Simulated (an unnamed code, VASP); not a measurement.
## Rb3ZnBr5 (Pnma) in two plane-wave programs

Aim: how closely do two programs agree when they are given the same cell, functional and k mesh? Of the first pair: The structure shown is the start of the unnamed-code relaxation below; VASP solves that cell, so the two are compared at the walk's first step.

Main program and level: unnamed code; plane waves, with VASP 6.6.1 beside it; PBEsol.

### Step 1. Set-up

The structure is orthorhombic, space group Pnma (No. 62). The conventional cell has a = 9.093 Å, b = 10.533 Å, c = 13.476 Å, α = 90.00°, β = 90.00°, γ = 90.00°. Rb has 9 Br at 3.43 to 4.02 Å and 1 Zn at 3.90 Å nearest. Nearest to Rb lie 8 Br at 3.37 to 3.74 Å. Zn has 4 Br at 2.40 to 2.43 Å nearest. Nearest to Br lie 6 Rb at 3.40 to 3.74 Å. Nearest to Br lie 1 Zn at 2.40 Å and 5 Rb at 3.37 to 4.02 Å. Nearest to Br lie 1 Zn at 2.40 Å and 5 Rb at 3.57 to 3.85 Å. Farther neighbours and most contacts between anions are not listed.

### Step 2. The unnamed code: relaxation, PBEsol

The unnamed code runs on its default PAW (the set named soft_2) files.

The two programs are compared at the cell with which this relaxation starts, whose forces are those of its first step.

File input.yaml:

```yaml
crystal:
  lattice:
    - [9.0930217, 0.0, 0.0]
    - [0.0, 10.5328847, 0.0]
    - [0.0, 0.0, 13.475666]
  atoms:
    - { symbol: Rb, position: [0.91164599, 0.02003753, 0.67122434] }
    - { symbol: Rb, position: [0.58835401, 0.97996247, 0.17122434] }
    - { symbol: Rb, position: [0.58835401, 0.52003753, 0.17122434] }
    - { symbol: Rb, position: [0.08835401, 0.52003753, 0.32877566] }
    - { symbol: Rb, position: [0.08835401, 0.97996247, 0.32877566] }
    - { symbol: Rb, position: [0.41164599, 0.02003753, 0.82877566] }
    - { symbol: Rb, position: [0.58727503, 0.75, 0.45428142] }
    - { symbol: Rb, position: [0.91272497, 0.25, 0.95428142] }
    - { symbol: Rb, position: [0.08727503, 0.75, 0.04571858] }
    - { symbol: Rb, position: [0.41272497, 0.25, 0.54571858] }
    - { symbol: Rb, position: [0.41164599, 0.47996247, 0.82877566] }
    - { symbol: Rb, position: [0.91164599, 0.47996247, 0.67122434] }
    - { symbol: Zn, position: [0.69052671, 0.75, 0.89155191] }
    - { symbol: Zn, position: [0.30947329, 0.25, 0.10844809] }
    - { symbol: Zn, position: [0.19052671, 0.75, 0.60844809] }
    - { symbol: Zn, position: [0.80947329, 0.25, 0.39155191] }
    - { symbol: Br, position: [0.66093909, 0.25, 0.73480095] }
    - { symbol: Br, position: [0.31459077, 0.5574502, 0.56442764] }
    - { symbol: Br, position: [0.86530639, 0.25, 0.21745231] }
    - { symbol: Br, position: [0.83906091, 0.75, 0.23480095] }
    - { symbol: Br, position: [0.63469361, 0.75, 0.71745231] }
    - { symbol: Br, position: [0.68540923, 0.4425498, 0.43557236] }
    - { symbol: Br, position: [0.81459077, 0.5574502, 0.93557236] }
    - { symbol: Br, position: [0.53570239, 0.25, 0.01302661] }
    - { symbol: Br, position: [0.96429761, 0.75, 0.51302661] }
    - { symbol: Br, position: [0.16093909, 0.25, 0.76519905] }
    - { symbol: Br, position: [0.81459077, 0.9425498, 0.93557236] }
    - { symbol: Br, position: [0.31459077, 0.9425498, 0.56442764] }
    - { symbol: Br, position: [0.33906091, 0.75, 0.26519905] }
    - { symbol: Br, position: [0.18540923, 0.0574502, 0.06442764] }
    - { symbol: Br, position: [0.68540923, 0.0574502, 0.43557236] }
    - { symbol: Br, position: [0.13469361, 0.75, 0.78254769] }
    - { symbol: Br, position: [0.36530639, 0.25, 0.28254769] }
    - { symbol: Br, position: [0.03570239, 0.25, 0.48697339] }
    - { symbol: Br, position: [0.18540923, 0.4425498, 0.06442764] }
    - { symbol: Br, position: [0.46429761, 0.75, 0.98697339] }
basis:
  ecutwfc: 420
  xc_grid: 2
hamiltonian:
  xc: pbesol
kpoints:
  mp_grid: { grid: [3, 3, 2] }
scf:
  occupations: { method: fermi_dirac, width: 0.01 }
  max_iter: 150
output:
  forces: true
  stress: true
relax:
  f_tol: 0.01
  max_steps: 60
  cell: {}
checkpoint:
  write: "../pbesol.run"
  compress: false
  write_wavefunctions: false
  write_every: 100000
```

Launch:

```
$ dft run input.yaml --threads 4 --pin off --max-ram 6594MiB --backend cpu --events-out ev --progress --plain --runs-dir out
```

Numbers of over 12 decimals in the logs are rounded to 6 here.

Output:

```text
Engine: dft, x86_64-unknown-linux-gnu
Pseudopotentials: kind: paw
Pseudopotential: Rb, paw, valence charge 9, recommended cutoff 420 eV (normal), Rb.paw
Pseudopotential: Zn, paw, valence charge 12, recommended cutoff 420 eV (normal), Zn.paw
Pseudopotential: Br, paw, valence charge 7, recommended cutoff 420 eV (normal), Br.paw
Functional definition: PBEsol
  exchange = pbesol_x
  correlation = pbesol_c
Crystal: 36 atoms, lattice volume = 1290.642 Å³
Basis set: ecut = 420 eV, 25213 PW (Γ), exchange–correlation on 128×144×192 points (8 copies of the dense FFT grid, shifted against one another)
Bands: 184, of which v1, the nominal top of the filled ones, is band 148 counted from 1 (147 counted from 0)
Symmetry: 8 space group operations
Space group: Pnma (ITA 62), of the structure as read, at distance tolerance 1.1e-4 Å
k-points: 8 of 18
Non-local potential: Rb, projectors of the file, l = 0: 3, l = 1: 2, l = 2: 2
Non-local potential: Zn, projectors of the file, l = 0: 2, l = 1: 2, l = 2: 3, l = 3: 1
Non-local potential: Br, projectors of the file, l = 0: 2, l = 1: 2, l = 2: 2
PAW form: soft (Blöchl's): semilocal exchange-correlation on the pseudo side does not see the compensation charge
PAW frozen core: Rb, regenerated for the run's functional, and the local potential with it (the file was generated under x = pbe(κ = 0.804, μ = 0.219515), c = pbe(β = 0.066725))
PAW frozen core: Zn, regenerated for the run's functional, and the local potential with it (the file was generated under x = pbe(κ = 0.804, μ = 0.219515), c = pbe(β = 0.066725))
PAW frozen core: Br, regenerated for the run's functional, and the local potential with it (the file was generated under x = pbe(κ = 0.804, μ = 0.219515), c = pbe(β = 0.066725))
PAW one-centre angular grid: Rb, 110 points (default); XC on 64 Gauss nodes
PAW one-centre angular grid: Zn, 590 points (default); XC on 64 Gauss nodes
PAW one-centre angular grid: Br, 110 points (default); XC on 64 Gauss nodes
Initial density: superposition of atomic densities (neutral atoms: chi_scale 0, normalization atom), corrected by the library's trained network
Initial wavefunctions: pseudopotential atomic-orbital guess
Functional: x = pbesol(κ = 0.804, μ = 0.123457), c = pbesol(β = 0.046)
SCF iter   1: F=—  HF=-106510.410735 eV  |F-HF|=—  |Δ(HF+E_count)|=         —  Δρ=1.92e-3  dr2=4.85e-2  ethr=1.77e-3  ⟨swp⟩=8.0  Hψ=7199  notcnv=0  defer=98
preconditioner: auto → Resta (q_TF=auto, 2.135 Å⁻¹)  ε∞=3.1  [insulator: Δε(μ)=3.565 eV  Ē_g=11.891 eV  σ=0.010 eV  W_gap=1.00  n_scr=220 (ndim 8)  ℏωp=17.0 eV  f_vac=0.046  D(μ)=0.00/eV (n_scr^D=0)  ε∞_Penn≈3.1]
SCF iter   2: F=—  HF=-106510.415530 eV  |F-HF|=—  |Δ(HF+E_count)|=   4.80e-3  Δρ=8.61e-4  dr2=1.45e-2  ethr=1.64e-5  ⟨swp⟩=3.0  Hψ=3310  notcnv=0  defer=254
SCF iter   3: F=—  HF=-106510.414858 eV  |F-HF|=—  |Δ(HF+E_count)|=   6.73e-4  Δρ=6.60e-4  dr2=4.10e-3  ethr=4.89e-6  ⟨swp⟩=2.1  Hψ=1894  notcnv=0  defer=254
SCF iter   4: F=—  HF=-106510.414562 eV  |F-HF|=—  |Δ(HF+E_count)|=   2.96e-4  Δρ=1.50e-4  dr2=2.92e-4  ethr=1.39e-6  ⟨swp⟩=3.0  Hψ=1909  notcnv=0  defer=254
SCF iter   5: F=—  HF=-106510.414702 eV  |F-HF|=—  |Δ(HF+E_count)|=   1.41e-4  Δρ=4.65e-5  dr2=5.68e-5  ethr=9.87e-8  ⟨swp⟩=2.4  Hψ=2332  notcnv=0  defer=254
SCF iter   6: F=—  HF=-106510.415771 eV  |F-HF|=—  |Δ(HF+E_count)|=   1.07e-3  Δρ=1.78e-5  dr2=3.59e-6  ethr=1.92e-8  ⟨swp⟩=2.0  Hψ=2274  notcnv=0  defer=254
SCF iter   7: F=—  HF=-106510.415774 eV  |F-HF|=—  |Δ(HF+E_count)|=   3.50e-6  Δρ=3.14e-6  dr2=1.34e-7  ethr=1.21e-9  ⟨swp⟩=2.0  Hψ=2178  notcnv=0  defer=254
SCF iter   8: F=-106510.415774 eV  HF=-106510.415774 eV  |F-HF|=6.61e-9  |Δ(HF+E_count)|=   1.04e-7  Δρ=7.08e-7  dr2=1.10e-8  ethr=3.38e-11  ⟨swp⟩=4.0  Hψ=4965  notcnv=0
SCF 1 converged in 8 iterations: F = -106510.415774 eV  dr2 = 1.10e-8
  greatest PAW one-centre occupation: 0.986 electrons in one spin orbital (limit 2), on the Zn atom at site 13 (counted from 0), in its partial waves of l = 2
relax step   1: F+E_penalty+E_count = -106510.41577449 eV  Δ(F+E_penalty+E_count) = +0.000e0 eV  max|allowed force component| = 8.260e-2 eV/Å  Δτ_max = 0.0000 Å  P = -0.507 GPa  Ω = 1290.642 Å³  (8 SCF iters, dr2 threshold 1.00e-7 eV, accepted)
Crystal: 36 atoms, lattice volume = 1269.248 Å³
Basis set: ecut = 420 eV, 24861 PW (Γ), exchange–correlation on 128×144×192 points (8 copies of the dense FFT grid, shifted against one another)
Initial density: handed on by an earlier stage of this run
Initial wavefunctions: those handed on with the density
iter 1 solved again at ethr=1.88e-6 eV; its pass at ethr=3.10e-3 eV (dr2=5.57e-3 eV) is discarded
SCF iter   1: F=—  HF=-106510.469150 eV  |F-HF|=—  |Δ(HF+E_count)|=         —  Δρ=4.68e-4  dr2=6.66e-3  ethr=1.88e-6  ⟨swp⟩=9.0  Hψ=7774  notcnv=0  defer=7
[...]
Initial wavefunctions: pseudopotential atomic-orbital guess (no wavefunctions were taken with the density)
iter 1 solved again at ethr=5.45e-7 eV; its pass at ethr=3.10e-3 eV (dr2=1.61e-3 eV) is discarded
SCF iter   1: F=—  HF=-106510.485455 eV  |F-HF|=—  |Δ(HF+E_count)|=         —  Δρ=2.72e-5  dr2=1.93e-6  ethr=5.45e-7  ⟨swp⟩=8.9  Hψ=13018  notcnv=0  defer=10
[...]
basis re-selected at this cell: Δ(F+E_penalty+E_count) = +4.754e-3 eV, ΔP = +0.001 GPa vs the last step (what re-selecting the basis moved, of the pressure what is left beyond the Pulay correction that the steps carried, after the strain that the cell walked since its last selection, with what the two solves' SCF thresholds leave and, on support functions, any second-order correction that the steps lacked; it is no measure of the basis error at this ecutwfc). The dense FFT grid was sized anew with the basis: this SCF ran on 60×72×90 points, the steps before it on 64×72×96, so part of this shift can come from that change (see relax.cell in the input reference). [rest of the remark cut]
SCF converged after 6 iterations
Free energy (F): -106510.485537 eV
Harris-Foulkes:  -106510.485537 eV  (|F-HF|=0.00e0)
Internal energy: -106510.485537 eV  (E = F + TS)
E sigma→0 (E₀):  -106510.485537 eV
Fermi energy:    3.925874 eV
--- Per-component energies (eV) ---
  E_band       = -1497.113061
  E_kinetic    = 5514.059054
  E_local      = -21158.004266  (includes V_loc(G=0)·N_el)
  E_nonlocal   = 5976.822871
  E_hartree    = 7194.526131
  E_xc         = -7331.678480
  E_vxc        = -3931.196801  (∫ρ·V_xc dr)
  E_paw        = -82058.887374  (= ΣΔE_a)
  E_vpaw       = -2287.844801  (= ΣTr[D̂ρ^β])
  E_aug_tail   = -0.001419  (compensation charges beyond the density's cutoff)
  E_ewald      = -14653.840931
  E_core_change = 6.518875  (= ΣΔE_core)
  E_smearing   = -0.000000  (= −TS)
  E_closure    = 0.000000  (closes the sum)
  Σ components = -106510.485537   (vs F -106510.485537, Δ=0.00e0)
--- Forces (eV/Å), atoms counted from 1 ---
  atom   1  Rb     0.00134565    -0.00015921    -0.00032836
  atom   2  Rb    -0.00134565     0.00015921    -0.00032836
  atom   3  Rb    -0.00134565    -0.00015921    -0.00032836
  atom   4  Rb    -0.00134565    -0.00015921     0.00032836
  atom   5  Rb    -0.00134565     0.00015921     0.00032836
  atom   6  Rb     0.00134565    -0.00015921     0.00032836
  atom   7  Rb     0.00101964    -0.00000000     0.00092832
  atom   8  Rb    -0.00101964    -0.00000000     0.00092832
  atom   9  Rb     0.00101964    -0.00000000    -0.00092832
  atom  10  Rb    -0.00101964    -0.00000000    -0.00092832
  atom  11  Rb     0.00134565     0.00015921     0.00032836
  atom  12  Rb     0.00134565     0.00015921    -0.00032836
  atom  13  Zn     0.00287806     0.00000000    -0.00103884
  atom  14  Zn    -0.00287806     0.00000000     0.00103884
  atom  15  Zn     0.00287806    -0.00000000     0.00103884
  atom  16  Zn    -0.00287806     0.00000000    -0.00103884
  atom  17  Br     0.00032490     0.00000000    -0.00026497
  atom  18  Br    -0.00043727    -0.00017075    -0.00011586
  atom  19  Br     0.00041313    -0.00000000     0.00072487
  atom  20  Br    -0.00032490     0.00000000    -0.00026497
  atom  21  Br    -0.00041313    -0.00000000     0.00072487
  atom  22  Br     0.00043727     0.00017075     0.00011586
  atom  23  Br    -0.00043727    -0.00017075     0.00011586
  atom  24  Br     0.00163279    -0.00000000     0.00099823
[...]
atom  29  Br    -0.00032490    -0.00000000     0.00026497
  atom  30  Br     0.00043727    -0.00017075    -0.00011586
  atom  31  Br     0.00043727    -0.00017075     0.00011586
  atom  32  Br    -0.00041313     0.00000000    -0.00072487
  atom  33  Br     0.00041313     0.00000000    -0.00072487
  atom  34  Br     0.00163279     0.00000000    -0.00099823
  atom  35  Br     0.00043727     0.00017075    -0.00011586
  atom  36  Br    -0.00163279     0.00000000    -0.00099823
  max |Σ_I F_I| component: 6.51e-19 eV/Å
--- Stress (GPa, compression-positive) ---
       -0.002202       0.000000      -0.000000
        0.000000      -0.000680       0.000000
       -0.000000       0.000000       0.000202
  P = ⅓ Tr σ = -0.0009 GPa (-0.009 kbar)
--- Relaxed structure (6 steps of the walk, 6 accepted, 1 SCFs on fresh bases) ---
  F+E_penalty+E_count = -106510.48553739 eV   max|allowed force component| = 2.878e-3 eV/Å   (the final SCF, on the basis selected at the relaxed cell)
  cell:  # Å, volume = 1245.2409 Å³
    - [8.968619, 0, 0]
    - [0, 10.411974, 0]
    - [0, 0, 13.335052]
  atoms:
    - { symbol: Rb, position: [0.912382, 0.018965, 0.670958] }
    - { symbol: Rb, position: [0.587618, 0.981035, 0.170958] }
    - { symbol: Rb, position: [0.587618, 0.518965, 0.170958] }
    - { symbol: Rb, position: [0.087618, 0.518965, 0.329042] }
    - { symbol: Rb, position: [0.087618, 0.981035, 0.329042] }
    - { symbol: Rb, position: [0.412382, 0.018965, 0.829042] }
    - { symbol: Rb, position: [0.583699, 0.75, 0.452371] }
    - { symbol: Rb, position: [0.916301, 0.25, 0.952371] }
    - { symbol: Rb, position: [0.083699, 0.75, 0.047629] }
    - { symbol: Rb, position: [0.416301, 0.25, 0.547629] }
    - { symbol: Rb, position: [0.412382, 0.481035, 0.829042] }
    - { symbol: Rb, position: [0.912382, 0.481035, 0.670958] }
    - { symbol: Zn, position: [0.688633, 0.75, 0.891766] }
    - { symbol: Zn, position: [0.311367, 0.25, 0.108234] }
    - { symbol: Zn, position: [0.188633, 0.75, 0.608234] }
    - { symbol: Zn, position: [0.811367, 0.25, 0.391766] }
    - { symbol: Br, position: [0.664465, 0.25, 0.736895] }
    - { symbol: Br, position: [0.314375, 0.556407, 0.563621] }
    - { symbol: Br, position: [0.867755, 0.25, 0.216876] }
    - { symbol: Br, position: [0.835535, 0.75, 0.236895] }
    - { symbol: Br, position: [0.632245, 0.75, 0.716876] }
    - { symbol: Br, position: [0.685625, 0.443593, 0.436379] }
    - { symbol: Br, position: [0.814375, 0.556407, 0.936379] }
    - { symbol: Br, position: [0.538166, 0.25, 0.011235] }
    - { symbol: Br, position: [0.961834, 0.75, 0.511235] }
    - { symbol: Br, position: [0.164465, 0.25, 0.763105] }
    - { symbol: Br, position: [0.814375, 0.943593, 0.936379] }
    - { symbol: Br, position: [0.314375, 0.943593, 0.563621] }
    - { symbol: Br, position: [0.335535, 0.75, 0.263105] }
    - { symbol: Br, position: [0.185625, 0.056407, 0.063621] }
    - { symbol: Br, position: [0.685625, 0.056407, 0.436379] }
    - { symbol: Br, position: [0.132245, 0.75, 0.783124] }
    - { symbol: Br, position: [0.367755, 0.25, 0.283124] }
    - { symbol: Br, position: [0.038166, 0.25, 0.488765] }
    - { symbol: Br, position: [0.185625, 0.443593, 0.063621] }
    - { symbol: Br, position: [0.461834, 0.75, 0.988765] }
```

It took 2.9 min on 4 threads of Intel Xeon Platinum 8375C at 2.90GHz (Ice Lake), shared host; peak memory 5 GiB.

### Step 3. VASP: single point, PBEsol, start cell, pair 1

The same cell, functional, mesh and smearing now go to VASP, with its own data sets.

Lines of VASP's logs that name or quote its potential files are left out.

File INCAR:

```
SYSTEM = Rb3ZnBr5
PREC = Accurate
ENCUT = 400
EDIFF = 1E-06
NELM = 120
ISMEAR = -1
SIGMA = 0.01
LREAL = Auto
ALGO = Normal
GGA = PS
NBANDS = 176
LORBIT = 11
LWAVE = .FALSE.
LCHARG = .FALSE.
ISIF = 2
LASPH = .TRUE.
GGA_COMPAT = .FALSE.
EFERMI = MIDGAP
KPAR = 4
```

File POSCAR:

```
Rb3ZnBr5
1.0
    9.0930220000      0.0000000000      0.0000000000
    0.0000000000     10.5328850000      0.0000000000
    0.0000000000      0.0000000000     13.4756660000
Rb Zn Br
12 4 20
Direct
    0.9116459852      0.0200375301      0.6712243387
    0.5883540148      0.9799624699      0.1712243387
    0.5883540148      0.5200374826      0.1712243387
    0.0883540148      0.5200374826      0.3287756613
    0.0883540148      0.9799624699      0.3287756613
    0.4116459852      0.0200375301      0.8287756613
    0.5872750555      0.7500000237      0.4542814433
    0.9127249445      0.2499999763      0.9542814433
    0.0872750555      0.7500000237      0.0457185567
    0.4127249445      0.2499999763      0.5457185567
    0.4116459852      0.4799624225      0.8287756613
    0.9116459852      0.4799624225      0.6712243387
    0.6905266478      0.7500000237      0.8915519277
    0.3094732422      0.2499999763      0.1084480723
    0.1905267578      0.7500000237      0.6084480723
    0.8094732422      0.2499999763      0.3915519277
    0.6609390146      0.2499999763      0.7348009367
    0.3145907928      0.5574502143      0.5644276134
    0.8653063855      0.2499999763      0.2174523322
    0.8390608755      0.7500000237      0.2348009367
    0.6346936145      0.7500000237      0.7174523322
    0.6854092072      0.4425497857      0.4355723866
    0.8145907928      0.5574502143      0.9355723866
    0.5357023221      0.2499999763      0.0130265918
    0.9642975680      0.7500000237      0.5130265918
    0.1609391245      0.2499999763      0.7651990633
    0.8145907928      0.9425497383      0.9355723866
    0.3145907928      0.9425497383      0.5644276134
    0.3390608755      0.7500000237      0.2651990633
    0.1854092072      0.0574501668      0.0644276134
    0.6854092072      0.0574501668      0.4355723866
    0.1346936145      0.7500000237      0.7825476678
    0.3653063855      0.2499999763      0.2825476678
    0.0357024320      0.2499999763      0.4869734082
    0.1854092072      0.4425497857      0.0644276134
    0.4642975680      0.7500000237      0.9869734082
```

File KPOINTS:

```
Automatic mesh
0
Gamma
3 3 2
0 0 0
```

The projector-augmented-wave data sets are Rb_sv, Zn and Br (PBE family, release 64).

Launch:

```
$ mpirun -np 4 vasp_std
```

Output:

```text
[banner, memory and clock lines left out]
running    4 mpi-ranks, on    1 nodes
[...]
|                                                                             |
|               ----> ADVICE to this user running VASP <----                  |
|                                                                             |
|     You enforced a specific xc type in the INCAR file but a different       |
|     [... a line on the potential file left out ...]
|     I HOPE YOU KNOW WHAT YOU ARE DOING!                                     |
|                                                                             |

 LDA part: xc-table for (Slater+PW92), standard interpolation
 POSCAR, INCAR and KPOINTS ok, starting setup
[...]
entering main loop
       N       E                     dE             d eps       ncg     rms          rms(c)
DAV:   1     0.216645253698E+04    0.21665E+04   -0.10897E+05  2816   0.122E+03
DAV:   2     0.156300546059E+03   -0.20102E+04   -0.19570E+04  3376   0.297E+02
DAV:   3    -0.104515579334E+03   -0.26082E+03   -0.26006E+03  3496   0.115E+02
DAV:   4    -0.112396684440E+03   -0.78811E+01   -0.78580E+01  3296   0.242E+01
[...]
DAV:  14    -0.108975687961E+03   -0.14150E-04   -0.43704E-05  3240   0.205E-02    0.927E-03
DAV:  15    -0.108975692156E+03   -0.41945E-05   -0.11817E-05  3320   0.120E-02    0.426E-03
DAV:  16    -0.108975693094E+03   -0.93823E-06   -0.36717E-06  2464   0.455E-03
   1 F= -.10897569E+03 E0= -.10897569E+03  d E =0.000000E+00
```

Hardware: 4 MPI ranks of AMD EPYC 9R45 (Zen 5), shared host.

OUTCAR, selected parts (step 3):

```text
  Total       -4.1324511     -4.5616966     -3.7835370      0.0000000      0.0000000      0.0000000
  in kB       -5.1299424     -5.6627991     -4.6968073      0.0000000      0.0000000      0.0000000
  external PRESSURE =      -5.1631829 kB  Pullay stress =       0.0000000 kB

 POSITION                                       TOTAL-FORCE (eV/Angst)
 -----------------------------------------------------------------------------------
      8.28962      0.21105      9.04519        -0.000153      0.008757      0.000291
      5.34992     10.32183      2.30736         0.000153     -0.008757      0.000291
      5.34992      5.47749      2.30736         0.000153      0.008757      0.000291
      0.80341      5.47749      4.43047         0.000153      0.008757     -0.000291
      0.80341     10.32183      4.43047         0.000153     -0.008757     -0.000291
      3.74311      0.21105     11.16830        -0.000153      0.008757     -0.000291
      5.34010      7.89966      6.12174        -0.017615     -0.000000     -0.007970
      8.29943      2.63322     12.85958         0.017615     -0.000000     -0.007970
      0.79359      7.89966      0.61609        -0.017615     -0.000000      0.007970
      3.75292      2.63322      7.35392         0.017615     -0.000000      0.007970
      3.74311      5.05539     11.16830        -0.000153     -0.008757     -0.000291
      8.28962      5.05539      9.04519        -0.000153     -0.008757      0.000291
      6.27897      7.89966     12.01426        -0.030194     -0.000000     -0.017183
      2.81405      2.63322      1.46141         0.030194     -0.000000      0.017183
[...]
-----------------------------------------------------------------------------------
    total drift:                                0.004406     -0.003028      0.000134

  FREE ENERGIE OF THE ION-ELECTRON SYSTEM (eV)
  ---------------------------------------------------
  free  energy   TOTEN  =      -108.9756930941 eV

  energy  without entropy=     -108.9756930941  energy(sigma->0) =     -108.97569309

[... 3 further parts left out ...]
[key lines of the parts left out:]
E-fermi :   0.6118
```

The run ends at a pressure of -0.52 GPa, with forces up to 0.062 eV/Å.

[end of part 1 of 2]

[Lines on the potential files, build, host, timing and source positions are cut from VASP's logs without a mark.]

[Logs are printed without paths, hosts, clocks, repeated set-up lines and the standing remarks that a program may print on its own settings, such as how far it seeks lower states.]

[Hosts, paths, dates, database ids (printed as entryN), source tags and the programs' standing remarks are cut or masked in the printed files.]

[VASP runs that did not converge can be left out without a line of their own.]
